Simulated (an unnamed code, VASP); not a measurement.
**Cross-check of PtSeS between VASP and the unnamed code**

Aim: how closely do two programs agree when they are given the same cell, functional and k mesh? The structure shown is the end of the unnamed-code relaxation below.

Program: the unnamed code. Level of theory: plane waves, with VASP 6.6.1 beside it; PBE. Results are calculated unless marked as measured.

## Step 1: Starting point

The cell holds 3 atoms: 1 Pt, 1 Se and 1 S. Cell: a = 3.660 Å, b = 3.660 Å, c = 28.680 Å, α = 90.0°, β = 90.0°, γ = 120.0°. As first built, before any earlier steps moved the atoms or strained the cell (in the runner's words): the Se of the upper face replaced by S in a single layer of PtSe2. Vacuum lies along c. The height across the vacuum is the one that the program set for its solve, not the one typed.

## Step 2: unnamed code: relaxation, PBE

The unnamed code runs on its default PAW (the set named soft_2) files.

This run makes the geometry at which the two programs are then compared.

input.yaml reads:

```yaml
crystal:
  lattice:
    - [3.59029255, 0.0, 0.0]
    - [-1.79514628, 3.10928455, 0.0]
    - [0.0, 0.0, 18.531]
  atoms:
    - { symbol: Pt, position: [0.33333333, 0.66666667, 0.5] }
    - { symbol: Se, position: [0.66666667, 0.33333333, 0.43416097] }
    - { symbol: S, position: [0.0, 0.0, 0.56583903] }
  periodic: [true, true, false]
kpoints:
  mp_grid: { grid: [9, 9, 1] }
scf:
  occupations: { method: fermi_dirac, width: 0.05 }
hamiltonian:
  xc: pbe
  pseudopotentials: { kind: paw }
output:
  forces: true
  stress: true
relax:
  f_tol: 0.02
  max_steps: 50
  cell: {}
```

Run with:

```sh
> dft run input.yaml --threads 4 --pin off --max-ram 8192MiB --backend cpu --events-out ev --progress --plain --runs-dir out
```

Numbers of over 12 decimals in the logs are rounded to 6 here.

Output:

```text
Warning: crystal.periodic: the lattice vector that does not repeat stood 0.000° off the slab's normal, 18.531 Å along it as the deck builds it. The run solves the slab on a vector along the normal, 28.680 Å long, with every atom where it was (on the deck's vector they left 16.09 Å outside them, and the widest stretch free of ions among them is 1.22 Å). A fractional position that the run reports is one of the run's ce [...]
crystal.periodic: the lattice vector that does not repeat stood 0.000° off the slab's normal, 18.531 Å along it as the deck builds it. The run solves the slab on a vector along the normal, 28.680 Å long, with every atom where it was (on the deck's vector they left 16.09 Å outside them, and the widest stretch free of ions among them is 1.22 Å). A fractional position that the run reports is one of the run's cell, which [...]
Engine: dft, x86_64-unknown-linux-gnu
Pseudopotentials: kind: paw
Pseudopotential: Pt, paw, valence charge 18, recommended cutoff 420 eV (normal), Pt.paw
Pseudopotential: Se, paw, valence charge 16, recommended cutoff 420 eV (normal), Se.paw
Pseudopotential: S, paw, valence charge 6, recommended cutoff 420 eV (normal), S.paw
Functional definition: PBE
  parameter kappa = 0.804
  parameter beta = 0.066725
  exchange = pbe_x(kappa = kappa, mu = beta*pi^2/3)
  correlation = pbe_c(beta = beta)
Crystal: 3 atoms, lattice volume = 320.165 Å³
Basis set: ecut = 420 eV, 6173 PW (Γ), exchange–correlation on 48×48×384 points (8 copies of the dense FFT grid, shifted against one another)
Bands: 24, of which v1, the nominal top of the filled ones, is band 20 counted from 1 (19 counted from 0)
Symmetry: 6 space group operations
Space group: P3m1 (ITA 156), of the structure as read, at distance tolerance 6.8e-5 Å
k-points: 12 of 81 (time reversal used)
Non-local potential: Pt, projectors of the file, l = 0: 3, l = 1: 2, l = 2: 2, l = 3: 1
Non-local potential: Se, projectors of the file, l = 0: 2, l = 1: 2, l = 2: 3, l = 3: 1
Non-local potential: S, projectors of the file, l = 0: 2, l = 1: 2, l = 2: 2
PAW form: soft (Blöchl's): semilocal exchange-correlation on the pseudo side does not see the compensation charge
PAW one-centre angular grid: Pt, 590 points (default); XC on 64 Gauss nodes
PAW one-centre angular grid: Se, 590 points (default); XC on 64 Gauss nodes
PAW one-centre angular grid: S, 110 points (default); XC on 64 Gauss nodes
Initial density: superposition of atomic densities (neutral atoms: chi_scale 0, normalization atom), corrected by the library's trained network
Initial wavefunctions: pseudopotential atomic-orbital guess
Functional: x = pbe(κ = 0.804, μ = 0.219515), c = pbe(β = 0.066725)
SCF iter   1: F=—  HF=-18895.070179 eV  |F-HF|=—  |Δ(HF+E_count)|=         —  Δρ=1.32e-3  dr2=4.16e-3  ethr=1.77e-3  ⟨swp⟩=13.2  Hψ=2229  notcnv=0
[...]
SCF iter   9: F=—  HF=-18895.252317 eV  |F-HF|=—  |Δ(HF+E_count)|=   8.63e-7  Δρ=1.64e-5  dr2=4.16e-6  ethr=2.70e-8  ⟨swp⟩=1.8  Hψ=368  notcnv=0
SCF iter  10: F=—  HF=-18895.252317 eV  |F-HF|=—  |Δ(HF+E_count)|=   4.30e-7  Δρ=6.12e-6  dr2=6.24e-7  ethr=1.04e-8  ⟨swp⟩=2.2  Hψ=415  notcnv=0
SCF iter  11: F=-18895.252317 eV  HF=-18895.252317 eV  |F-HF|=5.95e-9  |Δ(HF+E_count)|=   5.70e-8  Δρ=8.77e-7  dr2=7.70e-9  ethr=7.50e-10  ⟨swp⟩=6.2  Hψ=1253  notcnv=0
SCF 3 converged in 11 iterations: F = -18895.252317 eV  dr2 = 7.70e-9
relax step   3: F+E_penalty+E_count = -18895.25231694 eV  Δ(F+E_penalty+E_count) = -2.045e-2 eV  max|allowed force component| = 1.261e-1 eV/Å  Δτ_max = 0.0507 Å  P = -0.177 N/m  Ω = 333.403 Å³  energy of the carried Pulay correction = -4.897e-4 eV  fix = [c, alpha, beta]  reactions: c -0.000 N/m  (11 SCF iters, dr2 threshold 3.00e-7 eV, accepted)
[...]
relax step   4: F+E_penalty+E_count = -18895.25290334 eV  Δ(F+E_penalty+E_count) = -5.864e-4 eV  max|allowed force component| = 2.303e-2 eV/Å  Δτ_max = 0.0039 Å  P = +0.012 N/m  Ω = 332.802 Å³  energy of the carried Pulay correction = -4.679e-4 eV  fix = [c, alpha, beta]  reactions: c +0.000 N/m  (7 SCF iters, dr2 threshold 3.00e-7 eV, accepted)
[...]
relax step   5: F+E_penalty+E_count = -18895.25292288 eV  Δ(F+E_penalty+E_count) = -1.955e-5 eV  max|allowed force component| = 3.209e-3 eV/Å  Δτ_max = 0.0009 Å  P = +0.013 N/m  Ω = 332.745 Å³  energy of the carried Pulay correction = -4.658e-4 eV  fix = [c, alpha, beta]  reactions: c +0.000 N/m  (6 SCF iters, dr2 threshold 3.32e-8 eV, accepted)
[...]
relax step   6: F+E_penalty+E_count = -18895.25334571 eV  Δ(F+E_penalty+E_count) = -4.228e-4 eV  max|allowed force component| = 3.236e-3 eV/Å  Δτ_max = 0.0000 Å  P = +0.010 N/m  Ω = 332.745 Å³  fix = [c, alpha, beta]  reactions: c +0.000 N/m  stress off target by 1.04e-2 N/m on what of the cell is left free  SCF on the basis re-selected at this cell (its energy is not comparable with the rows above)  (9 SCF iters)
basis re-selected at this cell: Δ(F+E_penalty+E_count) = -4.228e-4 eV, ΔP = -0.002 N/m vs the last step (what re-selecting the basis moved, of the pressure what is left beyond the Pulay correction that the steps carried, after the strain that the cell walked since its last selection, with what the two solves' SCF thresholds leave and, on support functions, any second-order correction that the steps lacked; it is no measure of the basis error at this ecutwfc). The dense FFT grid was sized anew with the basis: this SCF ran on 25×25×192 points, the steps before it on 24×24×192, so part of this shift can come from that change (see relax.cell in the input reference). [rest of the remark cut]
SCF converged after 9 iterations
Free energy (F): -18895.253346 eV
Harris-Foulkes:  -18895.253346 eV  (|F-HF|=2.00e-8)
Internal energy: -18895.253346 eV  (E = F + TS)
E sigma→0 (E₀):  -18895.253346 eV
Entropy (-TS):   -0.000000 eV (-0.000 meV/atom)
Fermi energy:    -5.212432 eV
--- Per-component energies (eV) ---
  E_band       = -1329.452565
  E_kinetic    = 860.349612
  E_local      = -79441.903445  (includes V_loc(G=0)·N_el)
  E_nonlocal   = -367.939659
  E_hartree    = 39091.231612
  E_xc         = -462.260451
  E_vxc        = -487.311842  (∫ρ·V_xc dr)
  E_paw        = -11965.656665  (= ΣΔE_a)
  E_vpaw       = -75.110407  (= ΣTr[D̂ρ^β])
  E_aug_tail   = -0.000383  (compensation charges beyond the density's cutoff)
  E_ewald      = 33390.926032
  E_smearing   = -0.000000  (= −TS)
  E_closure    = 0.000000  (closes the sum)
  Σ components = -18895.253346   (vs F -18895.253346, Δ=0.00e0)
--- Forces (eV/Å), atoms counted from 1 ---
  atom   1  Pt     0.00000000    -0.00000000    -0.00323622
  atom   2  Se     0.00000000     0.00000000     0.00032457
  atom   3  S     -0.00000000    -0.00000000     0.00291110
  max |Σ_I F_I| component: 5.47e-7 eV/Å
--- 2D stress c σ (N/m, compression-positive) ---
        0.010397      -0.000000       0.000000
        0.000000       0.010397       0.000000
        0.000000       0.000000       0.000000
  P = ½ c Tr σ = 0.0104 N/m
--- Relaxed structure (5 steps of the walk, 5 accepted, 1 SCFs on fresh bases) ---
  F+E_penalty+E_count = -18895.25334571 eV   max|allowed force component| = 3.236e-3 eV/Å   (the final SCF, on the basis selected at the relaxed cell)
  cell:  # Å, volume = 332.7451 Å³
    - [3.660151, 2.9429207041216626e-9, 0]
    - [-1.830076, 3.169784, 0]
    - [0, 0, 28.680252]
  atoms:
    - { symbol: Pt, position: [0.333333, 0.666667, 0.324585] }
    - { symbol: Se, position: [0.666667, 0.333333, 0.278002] }
    - { symbol: S, position: [0, 0, 0.366598] }
```

Wall time 12 s (4 threads of Intel Xeon 6975P-C (Granite Rapids), shared host); peak memory 0.64 GiB.

## Step 3: VASP: single point, PBE

The same cell, functional, mesh and smearing now go to VASP, with its own data sets.

Lines of VASP's logs that name or quote its potential files are left out.

INCAR reads:

```
SYSTEM = PtSeS
PREC = Accurate
ENCUT = 400
EDIFF = 1E-06
NELM = 120
ISMEAR = -1
SIGMA = 0.05
LREAL = .FALSE.
ALGO = Normal
GGA = PE
NBANDS = 17
LASPH = .TRUE.
LORBIT = 11
LWAVE = .FALSE.
LCHARG = .FALSE.
ISIF = 2
LDIPOL = .TRUE.
IDIPOL = 3
DIPOL = 0.5 0.5 0.323
LVHAR = .TRUE.
GGA_COMPAT = .FALSE.
EFERMI = MIDGAP
NELMDL = -8
KPAR = 2
```

POSCAR reads:

```
PtSeS
1.0
    3.6601511963      0.0000000029      0.0000000000
   -1.8300756007      3.1697839162      0.0000000000
    0.0000000000      0.0000000000     28.6802522597
Pt Se S
1 1 1
Direct
    0.3333333333      0.6666666667      0.3245853065
    0.6666666667      0.3333333333      0.2780022834
    0.0000000000      0.0000000000      0.3665984461
```

KPOINTS reads:

```
Automatic mesh
0
Gamma
9 9 1
0 0 0
```

PAW data sets: Pt, Se and S (PBE family, release 64).

Run with:

```sh
> mpirun -np 2 vasp_std
```

Output:

```text
[banner, memory and clock lines left out]
running    2 mpi-ranks, on    1 nodes
 distrk:  each k-point on    1 cores,    2 groups
 distr:  one band on    1 cores,    1 groups

 POSCAR found type information on POSCAR PtSeS
 POSCAR found :  3 types and       3 ions
 LDA part: xc-table for (Slater+PW92), standard interpolation
 POSCAR, INCAR and KPOINTS ok, starting setup
 FFT: planning ... GRIDC
 FFT: planning ... GRID_SOFT
 FFT: planning ... GRID
 WAVECAR not read
 entering main loop
       N       E                     dE             d eps       ncg     rms          rms(c)
DAV:   1     0.160600488959E+03    0.16060E+03   -0.60512E+03   408   0.740E+02
DAV:   2     0.101687457603E+01   -0.15958E+03   -0.15216E+03   688   0.153E+02
DAV:   3    -0.156972182185E+02   -0.16714E+02   -0.16638E+02   497   0.646E+01
DAV:   4    -0.159509179632E+02   -0.25370E+00   -0.25338E+00   581   0.943E+00
DAV:   5    -0.159552764949E+02   -0.43585E-02   -0.43576E-02   582   0.118E+00
DAV:   6    -0.159554579993E+02   -0.18150E-03   -0.18150E-03   587   0.223E-01
DAV:   7    -0.159554634172E+02   -0.54180E-05   -0.54178E-05   599   0.338E-02
DAV:   8    -0.159554636267E+02   -0.20944E-06   -0.20931E-06   491   0.595E-03    0.143E+01
DAV:   9    -0.150583792847E+02    0.89708E+00   -0.62925E+00   536   0.233E+01    0.853E+00
DAV:  10    -0.148903214478E+02    0.16806E+00   -0.18684E+00   490   0.132E+01    0.389E+00
DAV:  11    -0.148254766844E+02    0.64845E-01   -0.16234E-01   554   0.394E+00    0.829E-01
DAV:  12    -0.148220957824E+02    0.33809E-02   -0.34864E-02   594   0.156E+00    0.229E-01
DAV:  13    -0.148222311310E+02   -0.13535E-03   -0.25089E-03   548   0.374E-01    0.138E-01
DAV:  14    -0.148223150981E+02   -0.83967E-04   -0.39436E-04   536   0.977E-02    0.775E-02
[...]
DAV:  19    -0.148223710085E+02   -0.56065E-05   -0.67785E-07   452   0.662E-03    0.545E-03
DAV:  20    -0.148223855649E+02   -0.14556E-04   -0.15890E-06   431   0.452E-03    0.447E-03
DAV:  21    -0.148223907589E+02   -0.51940E-05   -0.33041E-07   446   0.272E-03    0.797E-04
DAV:  22    -0.148223986507E+02   -0.78918E-05   -0.53461E-07   408   0.227E-03    0.184E-03
DAV:  23    -0.148223996986E+02   -0.10479E-05   -0.39002E-08   484   0.930E-04    0.528E-04
DAV:  24    -0.148224018691E+02   -0.21705E-05   -0.57058E-08   417   0.827E-04    0.729E-04
DAV:  25    -0.148224029162E+02   -0.10471E-05   -0.24285E-08   432   0.558E-04    0.177E-04
DAV:  26    -0.148224032196E+02   -0.30340E-06   -0.24787E-09   468   0.227E-04
   1 F= -.14822403E+02 E0= -.14822403E+02  d E =-.108076E-06
```

Hardware: 2 MPI ranks of Intel Xeon Platinum 8559C (Emerald Rapids), shared host.

From OUTCAR (step 3):

```text
ion  position               nearest neighbor table
   1  0.333  0.667  0.325-   3 2.43   3 2.43   3 2.43   2 2.50   2 2.50   2 2.50
   2  0.667  0.333  0.278-   1 2.50   1 2.50   1 2.50
   3  0.000  0.000  0.367-   1 2.43   1 2.43   1 2.43

  LATTYP: Found a hexagonal cell.
 ALAT       =     3.6601511963
 C/A-ratio  =     7.8358107962

 Subroutine GETGRP returns: Found  6 space group operations
 (whereof  6 operations were pure point group operations)

The static configuration has the point symmetry C_3v.

 Found     12 irreducible k-points:

   k-points           NKPTS =     12   k-points in BZ     NKDIM =     12   number of bands    NBANDS=     17

   dimension x,y,z NGX =    24 NGY =   24 NGZ =  192
   dimension x,y,z NGXF=    48 NGYF=   48 NGZF=  384

   ENCUT  =  400.0 eV  29.40 Ry    5.42 a.u.   5.97  5.97 46.77*2*pi/ulx,y,z

   NELECT =      22.0000    total number of electrons

 k-points in reciprocal lattice and weights: Automatic mesh
   0.00000000  0.00000000  0.00000000       0.012
   0.11111111  0.00000000  0.00000000       0.074
   0.22222222  0.00000000  0.00000000       0.074
   0.33333333 -0.00000000  0.00000000       0.074
   0.44444444  0.00000000  0.00000000       0.074
   0.11111111  0.11111111  0.00000000       0.074
   0.22222222  0.11111111  0.00000000       0.148
   0.33333333  0.11111111  0.00000000       0.148
   0.44444444  0.11111111  0.00000000       0.074
   0.22222222  0.22222222  0.00000000       0.074
   0.33333333  0.22222222  0.00000000       0.148
   0.33333333  0.33333333  0.00000000       0.025

 dipolmoment           0.000000      0.000000      0.046123 electrons x Angstroem

 average (electrostatic) potential at core
       1 -78.1162       2 -62.0598       3 -95.1806

 E-fermi :  -3.1875

 k-point     1 :       0.0000    0.0000    0.0000
  band No.  band energies     occupation
    ...
      7      -6.7995      2.00000
      8      -5.1116      2.00000
      9      -4.5210      2.00000
     10      -4.1187      2.00000
     11      -4.1187      2.00000
     12      -0.9315      0.00000
     13      -0.9315      0.00000
     14       0.7935      0.00000
     15       1.6310      0.00000
     16       1.7802      0.00000
    ...

 k-point     2 :       0.1111    0.0000    0.0000
  band No.  band energies     occupation
    ...
      7      -6.9020      2.00000
      8      -5.5091      2.00000
      9      -4.4586      2.00000
     10      -4.0963      2.00000
     11      -3.9910      2.00000
     12      -1.6539      0.00000
     13      -1.1160      0.00000
     14       1.1355      0.00000
     15       1.9005      0.00000
     16       2.0807      0.00000
    ...

 k-point     3 :       0.2222    0.0000    0.0000
  band No.  band energies     occupation
    ...
      7      -7.0471      2.00000
      8      -6.0265      2.00000
      9      -4.4150      2.00000
     10      -4.2657      2.00000
     11      -4.0484      2.00000
     12      -2.4506      0.00000
     13      -1.3375      0.00000
     14       1.7842      0.00000
     15       2.1746      0.00000
     16       2.5664      0.00000
    ...

  Total       -0.0880130     -0.0880130     -0.0632065      0.0000000     -0.0000000      0.0000000
  in kB       -0.4237852     -0.4237852     -0.3043413      0.0000000     -0.0000000      0.0000000
  external PRESSURE =      -0.3839706 kB  Pullay stress =       0.0000000 kB

  energy-cutoff  :      400.00
  volume of cell :      332.75
      direct lattice vectors                 reciprocal lattice vectors
     3.660151196  0.000000003  0.000000000     0.273212757  0.157739459  0.000000000
    -1.830075601  3.169783916  0.000000000    -0.000000000  0.315478918  0.000000000
     0.000000000  0.000000000 28.680252260     0.000000000  0.000000000  0.034867197

 POSITION                                       TOTAL-FORCE (eV/Angst)
 -----------------------------------------------------------------------------------
     -0.00000      2.11319      9.30919        -0.000000     -0.000000      0.023349
      1.83008      1.05659      7.97318         0.000000     -0.000000      0.003778
      0.00000      0.00000     10.51414         0.000000      0.000000     -0.027126
 -----------------------------------------------------------------------------------
    total drift:                               -0.000000     -0.000000      0.000507

  FREE ENERGIE OF THE ION-ELECTRON SYSTEM (eV)
  ---------------------------------------------------
  free  energy   TOTEN  =       -14.8224032196 eV

  energy  without entropy=      -14.8224031115  energy(sigma->0) =      -14.82240317

 vacuum level on the upper side and lower side of the slab         2.381         1.662

 total charge
# of ion       s       p       d       tot
------------------------------------------
    1        0.675   0.717   7.969   9.361
    2        1.477   2.258   0.059   3.795
    3        1.359   2.254   0.000   3.614
--------------------------------------------------
tot          3.512   5.229   8.028  16.769

[... 3 further parts left out ...]
```

## Step 4: Side by side

Known differences besides the potentials themselves: the unnamed code cuts the interaction across the vacuum, VASP repeats the sheet with a dipole correction (LDIPOL); the data sets hold 40 valence electrons in the unnamed code (on its default PAW (the set named soft_2) files) and 22 in VASP; the cutoff is 420 eV in the unnamed code and 400 eV in VASP. Total energies have different zeros and are not compared.

Both answers:

| quantity | unnamed code | VASP | difference |
| --- | --- | --- | --- |
| gap on the k mesh (eV) | 1.503 | 1.503 | 0.000 |

The largest component of a force difference here is 30 meV/Å. A gap on the mesh is an upper bound, since the band edges may lie between its points; neither run holds spin-orbit coupling, which can move the band edges of a compound of Pt. Where the cell holds vacuum, a pressure given here is an average over it and none of the material.

## Step 5: Results

| Property | Result |
| --- | --- |
| r.m.s. force difference (single point, PBE) | 13 meV/Å |

**Reading.** The r.m.s. force difference is 13 meV/Å (single point, PBE), beyond the 12 meV/Å picked in this series as the mark of a large difference. The data sets hold unlike numbers of valence electrons (40 in the unnamed code and 22 in VASP), so part of the differences may come from the potentials. What causes the difference of the single point, PBE pair stays open here. How closely two codes agree says nothing of how well the functional describes the real material.

[Lines on the potential files, build, host, timing and source positions are cut from VASP's logs without a mark.]

[Logs are printed without paths, hosts, clocks, repeated set-up lines and the standing remarks that a program may print on its own settings, such as how far it seeks lower states.]

[Hosts, paths, dates, database ids (printed as entryN), source tags and the programs' standing remarks are cut or masked in the printed files.]

[VASP runs that did not converge can be left out without a line of their own.]
